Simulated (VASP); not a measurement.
## LaGa: equation of state with PBE

Crystal: LaGa.

```
CELL_PARAMETERS angstrom
2.29504 -5.72181 0.00000
2.29504 5.72181 0.00000
0.00000 0.00000 4.25725
ATOMIC_POSITIONS crystal
La 0.13954 0.86046 0.25000
La 0.86046 0.13954 0.75000
Ga 0.43278 0.56722 0.25000
Ga 0.56722 0.43278 0.75000
```

The cell comes from a database or a generator and needn't be the stable form of this composition.

```json
{"Program": "VASP 6.6.1", "Task": "equation of state", "Functional": "PBE", "Potentials or basis": "VASP PAW PBE potentials, release 64 (La, Ga_d)", "Cutoff": "520 eV", "k mesh": "6 × 6 × 6", "Occupations": "fermi-dirac, width 0.05 eV", "Spin": "no spin polarisation"}
```

```yaml
Equilibrium_volume: 28.16 Å³/atom
Bulk_modulus_at_fixed_shape_and_positions: 52 GPa
Pressure_derivative_of_the_bulk_modulus: "3.7 (rough: it moves with the points fitted)"
```

Energy against volume, from the lowest point:
```
volume (Å³/atom)  energy (meV/atom)
          26.275              22.49
          26.835              10.62
          27.394               3.26
          27.953               0.00
          28.512               0.47
```

All runs of the series together: 49 min on 1 thread of AMD EPYC 7571 (shared host).

Caveat: the cell was scaled at fixed shape and fractional positions, which overstates the stiffness of a crystal with free parameters, most of all of layers and chains. The run has no spin-orbit coupling, so splittings on La are missing.
